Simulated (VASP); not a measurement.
# LaSb under strain, part 4 of 4

How does the pressure of LaSb answer to a change of volume? The bands are shown for each cell. All runs use LDA. Left out of this account: at least 1 further run (self-consistent run: a reference on another mesh). The start is a cell from a database of measured crystal structures.

VASP 6.6.1; LDA; plane waves and PAW (La, Sb).

Still holding for the runs below: Spin-orbit coupling is off here; it can split and shift levels that hold much weight on La and Sb by tenths of an eV or more.

So far, pressure (GPa): step 2 (bands, cell as listed) -2.26; step 3 (cell volume +4.0 %) -4.11; step 4 (cell volume +8.0 %) -5.59; step 5 (bands, sheared, principal strains -1.5, +0.1, +1.4 %) -2.27; step 6 (cell volume -4.0 %) 0.0218.

## 7. Bands, volume times 0.92

The cell is scaled evenly once more. A prediction first. A least-squares parabola for the 4 pressures of evenly scaled cells so far, P = -2.26 -51.5 t +106 t² GPa with t = ln(V/V₁) and V₁ the volume at scale 1, gives 2.77 GPa at t = -0.0834.

The input, INCAR:

```
SYSTEM = LaSb
PREC = Accurate
ENCUT = 400
EDIFF = 1E-06
NELM = 100
ISMEAR = -1
SIGMA = 0.05
LREAL = .FALSE.
ALGO = Normal
GGA = CA
NBANDS = 20
LASPH = .TRUE.
LORBIT = 11
LWAVE = .FALSE.
LCHARG = .FALSE.
KPAR = 2
```

The input, POSCAR:

```
LaSb
1.0
    0.0000000000      3.1560507411      3.1560507411
    3.1560507411      0.0000000000      3.1560507411
    3.1560507411      3.1560507411      0.0000000000
La Sb
1 1
Direct
    0.0000000000      0.0000000000      0.0000000000
    0.5000000000      0.5000000000      0.5000000000
```

The input, KPOINTS:

```
Automatic mesh
0
Gamma
10 10 10
0 0 0
```

The input, KPOINTS_OPT:

```
Line mode
16
Line-mode
Reciprocal
  0.00000000   0.00000000   0.00000000 GAMMA
  0.50000000   0.00000000   0.50000000 X

  0.50000000   0.00000000   0.50000000 X
  0.50000000   0.25000000   0.75000000 W

  0.50000000   0.25000000   0.75000000 W
  0.37500000   0.37500000   0.75000000 K

  0.37500000   0.37500000   0.75000000 K
  0.00000000   0.00000000   0.00000000 GAMMA

  0.00000000   0.00000000   0.00000000 GAMMA
  0.50000000   0.50000000   0.50000000 L

  0.50000000   0.50000000   0.50000000 L
  0.62500000   0.25000000   0.62500000 U

  0.62500000   0.25000000   0.62500000 U
  0.50000000   0.25000000   0.75000000 W

  0.50000000   0.25000000   0.75000000 W
  0.50000000   0.50000000   0.50000000 L

  0.50000000   0.50000000   0.50000000 L
  0.37500000   0.37500000   0.75000000 K

  0.62500000   0.25000000   0.62500000 U
  0.50000000   0.00000000   0.50000000 X
```

Potentials, in the order of the species: La and Sb (LDA family, release 64).

Started as:

```
mpirun -np 2 vasp_std
```

What it wrote:

```text
[... set-up lines as in an earlier step ...]
 entering main loop
       N       E                     dE             d eps       ncg     rms          rms(c)
DAV:   1     0.108750935749E+03    0.10875E+03   -0.44930E+03  1964   0.772E+02
DAV:   2     0.647295386625E+00   -0.10810E+03   -0.92157E+02  2068   0.156E+02
DAV:   3    -0.120116193937E+02   -0.12659E+02   -0.12108E+02  2280   0.671E+01
DAV:   4    -0.129871407295E+02   -0.97552E+00   -0.96921E+00  3152   0.165E+01
DAV:   5    -0.129970521032E+02   -0.99114E-02   -0.99057E-02  2580   0.152E+00    0.391E+00
DAV:   6    -0.129119957736E+02    0.85056E-01   -0.65221E-02  2472   0.984E-01    0.240E+00
DAV:   7    -0.128889185853E+02    0.23077E-01   -0.46347E-02  2604   0.105E+00    0.600E-01
DAV:   8    -0.128877216834E+02    0.11969E-02   -0.48333E-03  2660   0.325E-01    0.106E-01
DAV:   9    -0.128876909121E+02    0.30771E-04   -0.37590E-04  3236   0.173E-01    0.250E-02
DAV:  10    -0.128876916707E+02   -0.75860E-06   -0.22593E-05  2832   0.245E-02    0.140E-02
DAV:  11    -0.128876932720E+02   -0.16013E-05   -0.36824E-06  3012   0.126E-02    0.170E-03
DAV:  12    -0.128876932267E+02    0.45306E-07   -0.12496E-07  1232   0.356E-03
   1 F= -.12887693E+02 E0= -.12886530E+02  d E =-.232693E-02
 Start KPOINTS_OPT (optional k-point list driver)
k-point batch [1-47\160]
       N       E                     dE             ncg
DAV:   1     0.254907426473E+04   -0.15867E+05     1956
DAV:   2    -0.246105342210E+04   -0.50101E+04     2152
DAV:   3    -0.304465034153E+04   -0.58360E+03     2260
DAV:   4    -0.308955863738E+04   -0.44908E+02     3152
DAV:   5    -0.309006769552E+04   -0.50906E+00     2540
DAV:   6    -0.309010642778E+04   -0.38732E-01     3212
DAV:   7    -0.309010690077E+04   -0.47299E-03     2540
DAV:   8    -0.309010693743E+04   -0.36666E-04     2620
DAV:   9    -0.309010693910E+04   -0.16734E-05     1436
DAV:  10    -0.309010693916E+04   -0.57315E-07     1216
[...]
k-point batch [142-160\160]
       N       E                     dE             ncg
DAV:   1     0.128263211592E+05   -0.81272E+04      816
DAV:   2     0.108918463509E+05   -0.19345E+04      892
DAV:   3     0.106767023628E+05   -0.21514E+03      916
DAV:   4     0.106609268841E+05   -0.15775E+02     1320
DAV:   5     0.106607621211E+05   -0.16476E+00      992
DAV:   6     0.106607487556E+05   -0.13365E-01     1328
DAV:   7     0.106607486074E+05   -0.14828E-03      984
DAV:   8     0.106607485960E+05   -0.11320E-04     1040
DAV:   9     0.106607485959E+05   -0.12533E-06      568
```

Elapsed: 32 s, on 2 MPI ranks of Intel Xeon 6975P-C (Granite Rapids), shared host; peak memory 0.39 GiB; 61 s of CPU time.

OUTCAR, selected parts (step 7):

```text
   ENCUT  =  400.0 eV  29.40 Ry    5.42 a.u.   7.28  7.28  7.28*2*pi/ulx,y,z

   NELECT =      16.0000    total number of electrons

 E-fermi :   7.3301

 k-point     1 :       0.0000    0.0000    0.0000
  band No.  band energies     occupation
      1     -24.7708      2.00000
      2      -8.4493      2.00000
      3      -8.4493      2.00000
      4      -8.4493      2.00000
      5      -1.8211      2.00000
      6       7.5964      0.00967
      7       7.5964      0.00967
      8       7.5964      0.00967
      9       8.5936      0.00000
     10       8.5936      0.00000
    ...

  Total        1.1131742      1.1131742      1.1131742      0.0000000      0.0000000      0.0000000
  in kB       28.3668938     28.3668938     28.3668938      0.0000000      0.0000000      0.0000000
  external PRESSURE =      28.3668938 kB  Pullay stress =       0.0000000 kB

 POSITION                                       TOTAL-FORCE (eV/Angst)
 -----------------------------------------------------------------------------------
      0.00000      0.00000      0.00000         0.000000     -0.000000     -0.000000
      3.15605      3.15605      3.15605        -0.000000      0.000000      0.000000
 -----------------------------------------------------------------------------------
    total drift:                               -0.000000      0.000000      0.000000

  FREE ENERGIE OF THE ION-ELECTRON SYSTEM (eV)
  ---------------------------------------------------
  free  energy   TOTEN  =       -12.8876932267 eV

  energy  without entropy=      -12.8853662918  energy(sigma->0) =      -12.88652976

[... 4 parts as in an earlier step ...]

[... 12 further parts left out ...]
```

Numbers from this step:

| Property | Result |
| --- | --- |
| free energy (TOTEN) | -12.89 eV |
| energy at zero smearing | -12.89 eV |
| Fermi energy | 7.330 eV |
| pressure | 2.837 GPa |

The electronic bands at the labelled points (eV, zero at the Fermi level; # counts the bands kept in this run):

```
          point     #1     #2     #3     #4     #5    #6    #7    #8
              Γ  -9.15   0.27   0.27   0.27   1.26  1.26  1.26  2.06
0.53 of the way  -8.45  -2.24  -0.28  -0.28   0.13  2.24  2.24  2.24
              X  -8.56  -1.37  -0.42  -0.16  -0.16  2.27  2.31  2.37
0.53 of the way  -8.36  -1.40  -1.19  -1.07   0.87  2.20  2.31  2.36
              W  -8.17  -1.84  -1.35  -1.35   1.80  1.80  2.33  2.33
0.47 of the way  -8.19  -1.86  -1.40  -1.20   1.37  2.06  2.30  2.34
              K  -8.20  -1.90  -1.41  -1.00   1.02  2.22  2.24  2.35
0.47 of the way  -8.15  -2.47  -1.47  -1.00   1.74  1.80  2.20  2.30
              Γ  -9.15   0.27   0.27   0.27   1.26  1.26  1.26  2.06
0.47 of the way  -8.50  -1.72  -0.95  -0.95   1.43  1.80  1.80  2.38
              L  -7.53  -3.42  -1.76  -1.76   1.92  2.20  2.20  2.43
0.47 of the way  -7.78  -2.97  -1.58  -1.55   1.80  2.12  2.19  2.39
              U  -8.20  -1.90  -1.41  -1.00   1.02  2.22  2.24  2.35
0.53 of the way  -8.19  -1.86  -1.40  -1.20   1.37  2.06  2.30  2.34
              W  -8.17  -1.84  -1.35  -1.35   1.80  1.80  2.33  2.33
0.47 of the way  -7.90  -2.69  -1.49  -1.44   1.83  1.94  2.25  2.36
              L  -7.53  -3.42  -1.76  -1.76   1.92  2.20  2.20  2.43
0.53 of the way  -7.83  -2.84  -1.54  -1.49   1.74  2.12  2.19  2.38
              K  -8.20  -1.90  -1.41  -1.00   1.02  2.22  2.24  2.35
      jump to U  -8.20  -1.90  -1.41  -1.00   1.02  2.22  2.24  2.35
0.53 of the way  -8.47  -1.39  -0.99  -0.42   0.27  2.26  2.30  2.36
              X  -8.56  -1.37  -0.42  -0.16  -0.16  2.27  2.31  2.37
```

Of the projections kept (La, Sb), the largest for each band there, as a share of the weight inside these atoms' spheres; weight between the spheres isn't counted:

| point | #1 | #2 | #3 | #4 | #5 | #6 | #7 | #8 |
| --- | --- | --- | --- | --- | --- | --- | --- | --- |
| Γ | Sb 0.93 | Sb 0.54 | Sb 0.54 | Sb 0.54 | La 0.93 | La 0.93 | La 0.93 | La 1.00 |
| X | Sb 0.91 | Sb 0.69 | La 0.92 | Sb 0.65 | Sb 0.65 | La 1.00 | La 0.99 | La 1.00 |
| W | Sb 0.88 | Sb 0.61 | Sb 0.58 | Sb 0.58 | La 0.93 | La 0.93 | La 1.00 | La 1.00 |
| K | Sb 0.89 | Sb 0.59 | Sb 0.63 | Sb 0.59 | La 0.85 | La 1.00 | La 0.98 | La 1.00 |
| Γ | Sb 0.93 | Sb 0.54 | Sb 0.54 | Sb 0.54 | La 0.93 | La 0.93 | La 0.93 | La 1.00 |
| L | Sb 0.85 | Sb 0.62 | Sb 0.55 | Sb 0.55 | La 0.98 | La 0.99 | La 0.99 | La 1.00 |

 The pressure is 2.84 GPa. The parabola predicted 2.77 GPa, -0.07 GPa off.

## 8. Bands, atoms displaced by up to 0.06 Å

In the first cell the atoms are moved off their sites at random; since the same shifts repeat in every cell, this is a frozen displacement of whole sublattices.

INCAR is that of step 7.

The input, POSCAR:

```
LaSb
1.0
    0.0000000000      3.2450000000      3.2450000000
    3.2450000000      0.0000000000      3.2450000000
    3.2450000000      3.2450000000      0.0000000000
La Sb
1 1
Direct
   -0.0065360000     -0.0081520000      0.0162880000
    0.4939630000      0.4980670000      0.5022080000
```

KPOINTS is that of step 7.

KPOINTS_OPT is that of step 7.

Started as:

```
mpirun -np 2 vasp_std
```

What it wrote:

```text
[... set-up lines as in an earlier step ...]
 entering main loop
       N       E                     dE             d eps       ncg     rms          rms(c)
DAV:   1     0.114146343739E+03    0.11415E+03   -0.44355E+03 20592   0.762E+02
DAV:   2     0.126880817716E+01   -0.11288E+03   -0.96807E+02 23212   0.154E+02
DAV:   3    -0.120113937847E+02   -0.13280E+02   -0.12783E+02 24008   0.680E+01
DAV:   4    -0.129954056346E+02   -0.98401E+00   -0.97743E+00 34136   0.163E+01
DAV:   5    -0.130076158270E+02   -0.12210E-01   -0.12201E-01 26920   0.167E+00    0.360E+00
DAV:   6    -0.129081261835E+02    0.99490E-01   -0.10438E-01 26512   0.121E+00    0.219E+00
DAV:   7    -0.128878974404E+02    0.20229E-01   -0.52593E-02 27852   0.102E+00    0.736E-01
DAV:   8    -0.128868781402E+02    0.10193E-02   -0.52314E-03 32308   0.446E-01    0.101E-01
DAV:   9    -0.128867498019E+02    0.12834E-03   -0.49314E-04 31712   0.239E-01    0.331E-02
DAV:  10    -0.128867453629E+02    0.44391E-05   -0.58275E-05 27624   0.343E-02    0.199E-02
DAV:  11    -0.128867483421E+02   -0.29792E-05   -0.10322E-05 35148   0.200E-02    0.269E-03
DAV:  12    -0.128867481608E+02    0.18136E-06   -0.66207E-07 20556   0.963E-03
   1 F= -.12886748E+02 E0= -.12885794E+02  d E =-.190745E-02
 Start KPOINTS_OPT (optional k-point list driver)
k-point batch [1-160\160]
       N       E                     dE             ncg
DAV:   1     0.159740995746E+05   -0.52547E+05     6556
DAV:   2    -0.186752871196E+04   -0.17842E+05     7424
DAV:   3    -0.392597767783E+04   -0.20584E+04     7720
DAV:   4    -0.408017483125E+04   -0.15420E+03    11044
DAV:   5    -0.408197959787E+04   -0.18048E+01     8584
DAV:   6    -0.408210402935E+04   -0.12443E+00    11252
DAV:   7    -0.408210545790E+04   -0.14285E-02     8516
DAV:   8    -0.408210558136E+04   -0.12346E-03     9696
DAV:   9    -0.408210558263E+04   -0.12697E-05     5104
DAV:  10    -0.408210558284E+04   -0.20555E-06     4652
```

Elapsed: 2 min, on 2 MPI ranks; peak memory 1.6 GiB.

Parts of OUTCAR (step 8):

```text
   NELECT =      16.0000    total number of electrons

 E-fermi :   6.5223

 k-point     1 :       0.0000    0.0000    0.0000
  band No.  band energies     occupation
      1     -25.8637      2.00000
      2      -9.5207      2.00000
      3      -9.5200      2.00000
      4      -9.5199      2.00000
      5      -2.4327      2.00000
      6       6.6985      0.05736
      7       6.7025      0.05298
      8       6.7044      0.05105
      9       7.7773      0.00000
     10       7.7829      0.00000
    ...

  Total       -0.9547778     -0.9216212     -0.9592439     -0.0107390      0.0090964      0.0052377
  in kB      -22.3840562    -21.6067248    -22.4887617     -0.2517674      0.2132589      0.1227934
  external PRESSURE =     -22.1598476 kB  Pullay stress =       0.0000000 kB

 POSITION                                       TOTAL-FORCE (eV/Angst)
 -----------------------------------------------------------------------------------
      3.27140      3.27665      6.44234        -0.085742     -0.149045      0.073241
      3.24589      3.23257      3.21914         0.085742      0.149045     -0.073241
 -----------------------------------------------------------------------------------
    total drift:                                0.000018     -0.000067      0.000098

  FREE ENERGIE OF THE ION-ELECTRON SYSTEM (eV)
  ---------------------------------------------------
  free  energy   TOTEN  =       -12.8867481608 eV

  energy  without entropy=      -12.8848407094  energy(sigma->0) =      -12.88579444

[... 5 parts as in an earlier step ...]

[... 12 further parts left out ...]
```

This step gave:

| Property | Result |
| --- | --- |
| irreducible k-points | 504 |
| symmetry operations | 1 |
| Fermi energy | 6.522 eV |
| pressure | -2.216 GPa |

Electronic bands along the path, in eV, zero at the Fermi level; # counts the bands kept in this run:

```
          point     #1     #2     #3     #4     #5    #6    #7    #8
              Γ  -8.95   0.18   0.18   0.18   1.25  1.26  1.27  1.82
0.47 of the way  -8.43  -2.01  -0.31  -0.31   0.38  1.93  1.93  1.98
              X  -8.39  -1.46  -0.36  -0.27  -0.18  1.98  2.01  2.06
0.53 of the way  -8.23  -1.46  -1.18  -1.03   0.83  1.93  2.01  2.05
              W  -8.10  -1.75  -1.37  -1.36   1.63  1.63  2.03  2.03
0.53 of the way  -8.11  -1.80  -1.44  -1.14   1.23  1.85  2.00  2.04
              K  -8.12  -1.84  -1.46  -0.99   0.99  1.94  1.96  2.04
0.47 of the way  -8.13  -2.34  -1.36  -0.97   1.58  1.68  1.93  2.02
              Γ  -8.95   0.18   0.18   0.18   1.25  1.26  1.27  1.82
0.53 of the way  -8.29  -1.99  -1.06  -1.05   1.39  1.75  1.75  2.09
              L  -7.64  -3.22  -1.63  -1.62   1.72  1.92  1.92  2.10
0.47 of the way  -7.81  -2.82  -1.52  -1.44   1.64  1.87  1.92  2.07
              U  -8.12  -1.83  -1.45  -0.98   0.99  1.94  1.95  2.04
0.47 of the way  -8.11  -1.80  -1.44  -1.14   1.23  1.85  2.00  2.04
              W  -8.10  -1.75  -1.37  -1.36   1.63  1.63  2.03  2.03
0.47 of the way  -7.90  -2.56  -1.46  -1.37   1.66  1.75  1.96  2.05
              L  -7.64  -3.22  -1.63  -1.62   1.72  1.92  1.92  2.10
0.47 of the way  -7.81  -2.82  -1.52  -1.45   1.64  1.87  1.92  2.07
              K  -8.12  -1.84  -1.46  -0.99   0.99  1.94  1.96  2.04
      jump to U  -8.12  -1.83  -1.45  -0.98   0.99  1.94  1.95  2.04
0.47 of the way  -8.30  -1.47  -1.07  -0.54   0.37  1.97  2.00  2.05
              X  -8.39  -1.46  -0.36  -0.27  -0.18  1.98  2.01  2.06
```

Of the projections kept (La, Sb), the largest for each band there, as a share of the weight inside these atoms' spheres; weight between the spheres isn't counted:

```
point       #1       #2       #3       #4       #5       #6       #7       #8
    Γ  Sb 0.94  Sb 0.53  Sb 0.53  Sb 0.53  La 0.95  La 0.94  La 0.94  La 1.00
    X  Sb 0.93  Sb 0.72  La 0.58  Sb 0.66  La 0.59  La 1.00  La 0.99  La 1.00
    W  Sb 0.91  Sb 0.62  Sb 0.62  Sb 0.62  La 0.95  La 0.95  La 1.00  La 1.00
    K  Sb 0.91  Sb 0.61  Sb 0.67  Sb 0.60  La 0.88  La 1.00  La 0.99  La 1.00
    Γ  Sb 0.94  Sb 0.53  Sb 0.53  Sb 0.53  La 0.95  La 0.94  La 0.94  La 1.00
    L  Sb 0.88  Sb 0.63  Sb 0.55  Sb 0.55  La 0.99  La 1.00  La 1.00  La 1.00
```

Force by atom:

```
atom  x (eV/Å)  y (eV/Å)  z (eV/Å)   size
 La1    -0.086    -0.149     0.073  0.187
 Sb2     0.086     0.149    -0.073  0.187
```

 The pressure is -2.22 GPa, and the symmetry operations fall from 48 to 1.

## 9. The runs together

| cell | mesh | pressure (GPa) | gap (eV) |
| --- | --- | --- | --- |
| cell as listed | 10×10×10 | -2.26 | none |
| volume times 1.04 | 10×10×10 | -4.11 | none |
| volume times 1.08 | 10×10×10 | -5.59 | none |
| sheared, principal strains -1.5, +0.1, +1.4 % | 10×10×10 | -2.27 | none |
| volume times 0.96 | 10×10×10 | 0.02 | none |
| volume times 0.92 | 10×10×10 | 2.84 | none |
| atoms displaced by up to 0.06 Å | 10×10×10 | -2.22 | none |

## 10. Results

```json
{
  "pressure, cell as listed": "-2.26 GPa",
  "pressure, volume times 1.04": "-4.11 GPa",
  "pressure, volume times 1.08": "-5.59 GPa",
  "pressure, sheared, principal strains -1.5, +0.1, +1.4 %": "-2.27 GPa",
  "pressure, volume times 0.96": "0.0218 GPa",
  "pressure, volume times 0.92": "2.84 GPa",
  "pressure, atoms displaced by up to 0.06 Å": "-2.22 GPa",
  "bulk modulus at the listed volume, shape and positions held": "51.8 GPa"
}
```

The slope of pressure against ln V at the listed volume gives a bulk modulus of 51.8 GPa at fixed shape and positions (not that of equilibrium, since the cell bears -2.3 GPa there). Spin-orbit coupling is left out, and with elements this heavy it would split and shift bands near the Fermi level.

[Lines on the potential files, build, host, timing and source positions are cut from VASP's logs without a mark.]

[Logs are printed without paths, hosts, clocks, repeated set-up lines and the standing remarks that a program may print on its own settings, such as how far it seeks lower states.]

[Hosts, paths, dates, database ids (printed as entryN), source tags and the programs' standing remarks are cut or masked in the printed files.]

[A measured line is paired with the nearest computed mode of its activity, which favours agreement.]

[In band tables of VASP the shares of atoms and orbitals are scaled to a sum of 1 inside the atoms' spheres.]
